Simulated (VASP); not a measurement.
# CsRb3 (Fm-3m) in VASP: vibrations by perturbation theory with PBEsol

Aim: the vibrations by perturbation theory of CsRb3 with PBEsol.

Everything below comes from runs of VASP 6.6.1. Logs are shortened: lines on timing, memory, paths and dates and some standing lists are left out, and cuts for length are marked.

## Step 1: The cell of the first run

The structure is cubic, space group Fm-3m (No. 225). The conventional cell has a = 11.697 Å, b = 11.697 Å, c = 11.697 Å, α = 90.00°, β = 90.00°, γ = 90.00°.

## Step 2: Vibrations by perturbation theory, PBEsol

INCAR

```
SYSTEM = CsRb3
PREC = Accurate
ENCUT = 520
EDIFF = 1E-8
ISMEAR = 1
SIGMA = 0.1
LREAL = .False.
LASPH = .True.
NELM = 100
ALGO = Normal
ISIF = 2
LWAVE = .False.
LCHARG = .True.
GGA = PS
NBANDS = 26
IBRION = 8
NSW = 1
```

KPOINTS

```
Automatic mesh
0
Gamma
  4 4 4
  0 0 0
```

POSCAR

```
CsRb3
1.0
    0.0000000000      5.8484160000      5.8484160000
    5.8484160000      0.0000000000      5.8484160000
    5.8484160000      5.8484160000      0.0000000000
Cs Rb
1 3
Direct
    0.0000000000      0.0000000000      0.0000000000
    0.2500000000      0.2500000000      0.2500000000
    0.7500000000      0.7500000000      0.7500000000
    0.5000000000      0.5000000000      0.5000000000
```

Potentials or basis: VASP PAW PBE potentials, release 64 (Cs_sv, Rb_sv).

Run with:

```sh
> cat potpaw_PBE.64/Cs_sv/POTCAR potpaw_PBE.64/Rb_sv/POTCAR > POTCAR
> mpirun -np 1 vasp_std > vasp.out
```

OUTCAR:

```text
SYSTEM = CsRb3
   PREC = Accurate
   ENCUT = 520
   EDIFF = 1E-8
   ISMEAR = 1
   LREAL = .False.
   LASPH = .True.
   NELM = 100
   ISIF = 2
   GGA = PS
   IBRION = 8
   NSW = 1

 ion  position               nearest neighbor table
   1  0.000  0.000  0.000-
   2  0.250  0.250  0.250-   4 5.06   4 5.06   4 5.06   4 5.06
   3  0.750  0.750  0.750-   4 5.06   4 5.06   4 5.06   4 5.06
   4  0.500  0.500  0.500-   2 5.06   2 5.06   2 5.06   2 5.06   3 5.06   3 5.06   3 5.06   3 5.06

  LATTYP: Found a face centered cubic cell.
 ALAT       =    11.6968320000

  Lattice vectors:

 A1 = (   0.0000000000,   5.8484160000,   5.8484160000)
 A2 = (   5.8484160000,   0.0000000000,   5.8484160000)
 A3 = (   5.8484160000,   5.8484160000,   0.0000000000)

Analysis of symmetry for initial positions (statically):
=====================================================================
 Subroutine PRICEL returns:
 Original cell was already a primitive cell.

 Routine SETGRP: Setting up the symmetry group for a
 face centered cubic supercell.

 Subroutine GETGRP returns: Found 48 space group operations
 (whereof 48 operations were pure point group operations)
 out of a pool of 48 trial point group operations.

The static configuration has the point symmetry O_h .

Analysis of symmetry for dynamics (positions and initial velocities):
=====================================================================
 Subroutine PRICEL returns:
 Original cell was already a primitive cell.

 Routine SETGRP: Setting up the symmetry group for a
 face centered cubic supercell.

 Subroutine GETGRP returns: Found 48 space group operations
 (whereof 48 operations were pure point group operations)
 out of a pool of 48 trial point group operations.

The dynamic configuration has the point symmetry O_h .

 Subroutine INISYM returns: Found 48 space group operations
 (whereof 48 operations are pure point group operations),
 and found     1 'primitive' translations

----------------------------------------------------------------------------------------

                                     Primitive cell

  volume of cell :     400.0781

  direct lattice vectors                    reciprocal lattice vectors
     0.000000000  5.848416000  5.848416000    -0.085493234  0.085493234  0.085493234
     5.848416000  0.000000000  5.848416000     0.085493234 -0.085493234  0.085493234
     5.848416000  5.848416000  0.000000000     0.085493234  0.085493234 -0.085493234

  length of vectors
     8.270909226  8.270909226  8.270909226     0.148078626  0.148078626  0.148078626

  position of ions in fractional coordinates (direct lattice)
     0.000000000  0.000000000  0.000000000
     0.250000000  0.250000000  0.250000000
     0.750000000  0.750000000  0.750000000
     0.500000000  0.500000000  0.500000000

  ion indices of the primitive-cell ions
   primitive index   ion index
                 1           1
                 2           2
                 3           3
                 4           4

[... 94 lines left out ...]

 number of electron      35.9999999 magnetization

 Free energy of the ion-electron system (eV)
  ---------------------------------------------------
  ext. energy  EPLUGINS =         0.00000000
  ---------------------------------------------------
  free energy    TOTEN  =        -3.99110055 eV

  energy without entropy =       -3.98981683  energy(sigma->0) =       -3.99067264

 E-fermi :   0.0060     XC(G=0):  -5.4326

 val. band max:       -0.0507094587   @ k =  -0.2500   0.2500   0.0000
 cond. band min:       0.0176066188   @ k =  -0.2500   0.2500   0.0000
 fundamental gap:      0.0683160775
 Fermi energy:         0.0059931948

 k-point     1 :       0.0000    0.0000    0.0000
  band No.  band energies     occupation
      1     -28.8897      2.00000
      2     -28.8880      2.00000
      3     -28.8862      2.00000
      4     -23.8119      2.00000
      5     -12.9919      2.00000
      6     -12.9919      2.00000
[... 221 lines left out ...]
     25       2.1838      0.00000
     26       2.5473      0.00000

------------------------ aborting loop because EDIFF is reached ----------------------------------------

  FORCE on cell =-STRESS in cart. coord.  units (eV):
  Direction    XX          YY          ZZ          XY          YZ          ZX
  --------------------------------------------------------------------------------------
  -------------------------------------------------------------------------------------
  Total       -0.5099790     -0.5099790     -0.5099790      0.0000000      0.0000000     -0.0000000
  in kB       -2.0422931     -2.0422931     -2.0422931      0.0000000      0.0000000     -0.0000000
  external PRESSURE =      -2.0422931 kB  Pullay stress =       0.0000000 kB

 VOLUME and BASIS-vectors are now :
 -----------------------------------------------------------------------------
  energy-cutoff  :      520.00
  volume of cell :      400.08
      direct lattice vectors                 reciprocal lattice vectors
     0.000000000  5.848416000  5.848416000    -0.085493234  0.085493234  0.085493234
     5.848416000  0.000000000  5.848416000     0.085493234 -0.085493234  0.085493234
     5.848416000  5.848416000  0.000000000     0.085493234  0.085493234 -0.085493234

 POSITION                                       TOTAL-FORCE (eV/Angst)
 -----------------------------------------------------------------------------------
      0.00000      0.00000      0.00000         0.000000      0.000000      0.000000
      2.92421      2.92421      2.92421         0.000000      0.000000     -0.000000
      8.77262      8.77262      8.77262        -0.000000     -0.000000      0.000000
      5.84842      5.84842      5.84842         0.000000      0.000000      0.000000
 -----------------------------------------------------------------------------------
    total drift:                               -0.000000      0.000000     -0.000000

  FREE ENERGIE OF THE ION-ELECTRON SYSTEM (eV)
  ---------------------------------------------------
  free  energy   TOTEN  =        -3.9911005488 eV

  energy  without entropy=       -3.9898168311  energy(sigma->0) =       -3.99067264

[... ionic steps 2 to 12 ...]

--------------------------------------- Ionic step       13  -------------------------------------------

 Free energy of the ion-electron system (eV)
  ---------------------------------------------------
  ---------------------------------------------------
  free energy    TOTEN  =        -0.24684593 eV

  energy without entropy =       -0.24684593

------------------------ aborting loop because EDIFF is reached ----------------------------------------

 INTERNAL STRAIN TENSOR  FOR ION    4  DIRECTION 1   (eV/Angst):
 -----------------------------------------------------------------------------
     0.00106 -0.00000  0.00000
     0.00000  0.00011 -0.00000
     0.00000 -0.00000  0.00011

 INTERNAL STRAIN TENSOR FOR ION    4 for displacements in x,y,z  (eV/Angst):
          X           Y           Z          XY          YZ          ZX
  --------------------------------------------------------------------------------
  x     0.00000     0.00000     0.00000     0.00000     0.00000     0.00000
  y     0.00000     0.00000     0.00000     0.00000     0.00000     0.00000
  z     0.00000     0.00000     0.00000     0.00000     0.00000     0.00000

 SECOND DERIVATIVES (NOT SYMMETRIZED)
 ------------------------------------
               1X          1Y          1Z          2X          2Y          2Z          3X          3Y          3Z          4X          4Y          4Z
  1X    -0.331213    0.000000    0.000000    0.141762    0.000000    0.000000    0.141762    0.000000    0.000000    0.047688    0.000000    0.000000
  1Y     0.000000   -0.331213    0.000000    0.000000    0.141762    0.000000    0.000000    0.141762    0.000000    0.000000    0.047688    0.000000
  1Z     0.000000    0.000000   -0.331213    0.000000    0.000000    0.141762    0.000000    0.000000    0.141762    0.000000    0.000000    0.047688
  2X     0.144287    0.000000    0.000000   -0.274270    0.000000    0.000000    0.022145    0.000000    0.000000    0.107839    0.000000    0.000000
  2Y     0.000000    0.144287    0.000000    0.000000   -0.274270    0.000000    0.000000    0.022145    0.000000    0.000000    0.107839    0.000000
  2Z     0.000000    0.000000    0.144287    0.000000    0.000000   -0.274270    0.000000    0.000000    0.022145    0.000000    0.000000    0.107839
  3X     0.144287    0.000000    0.000000    0.022145    0.000000    0.000000   -0.274270    0.000000    0.000000    0.107839    0.000000    0.000000
  3Y     0.000000    0.144287    0.000000    0.000000    0.022145    0.000000    0.000000   -0.274270    0.000000    0.000000    0.107839    0.000000
  3Z     0.000000    0.000000    0.144287    0.000000    0.000000    0.022145    0.000000    0.000000   -0.274270    0.000000    0.000000    0.107839
  4X     0.049912    0.000000    0.000000    0.107446    0.000000    0.000000    0.107446    0.000000    0.000000   -0.264804    0.000000    0.000000
  4Y     0.000000    0.049912    0.000000    0.000000    0.107446    0.000000    0.000000    0.107446    0.000000    0.000000   -0.264804    0.000000
  4Z     0.000000    0.000000    0.049912    0.000000    0.000000    0.107446    0.000000    0.000000    0.107446    0.000000    0.000000   -0.264804

 Eigenvectors and eigenvalues of the dynamical matrix
 ----------------------------------------------------

   1 f  =    1.135195 THz     7.132642 2PiTHz   37.866039 cm-1     4.694788 meV
             X         Y         Z           dx          dy          dz
      0.000000  0.000000  0.000000    -0.117373   -0.404861   -0.000014
      2.924208  2.924208  2.924208     0.146293    0.504614    0.000017
      8.772624  8.772624  8.772624     0.146293    0.504614    0.000017
      5.848416  5.848416  5.848416    -0.144748   -0.499284   -0.000017
[... 71 lines left out ...]
  12 f/i=    0.004996 THz     0.031393 2PiTHz    0.166661 cm-1     0.020663 meV
             X         Y         Z           dx          dy          dz
      0.000000  0.000000  0.000000     0.036287   -0.174779   -0.560791
      2.924208  2.924208  2.924208     0.028788   -0.138660   -0.444901
      8.772624  8.772624  8.772624     0.028788   -0.138660   -0.444901
      5.848416  5.848416  5.848416     0.028767   -0.138556   -0.444566

--------------------------------------------------------------------------------------------------------

 ELASTIC MODULI CONTR FROM IONIC RELAXATION (kBar)
 Direction    XX          YY          ZZ          XY          YZ          ZX
 --------------------------------------------------------------------------------
 XX          -0.0000      0.0000      0.0000     -0.0000      0.0000      0.0000
 YY           0.0000     -0.0000     -0.0000     -0.0000     -0.0000      0.0000
 ZZ           0.0000     -0.0000     -0.0000      0.0000     -0.0000      0.0000
 XY          -0.0000     -0.0000      0.0000     -0.3248      0.0000      0.0000
 YZ           0.0000     -0.0000     -0.0000      0.0000     -0.3248     -0.0000
 ZX           0.0000      0.0000      0.0000      0.0000     -0.0000     -0.3248
 --------------------------------------------------------------------------------
```

It took 16 min on 1 thread of Intel Xeon 6975P-C (Granite Rapids), shared host; peak memory 1 GiB.

Results:

| Quantity | Value |
| --- | --- |
| Highest phonon frequency at Γ | 38 cm⁻¹ |

Phonon frequencies in cm⁻¹ (negative: imaginary):
| q point | frequencies |
| --- | --- |
| (0.000, 0.000, 0.000) | 0 0 0 30 30 30 31 31 31 38 38 38 |

Caveat: the PAW data sets were made with another functional, which shifts forces and pressure a little; spin-orbit coupling is left out, which moves the levels of the heavy elements.
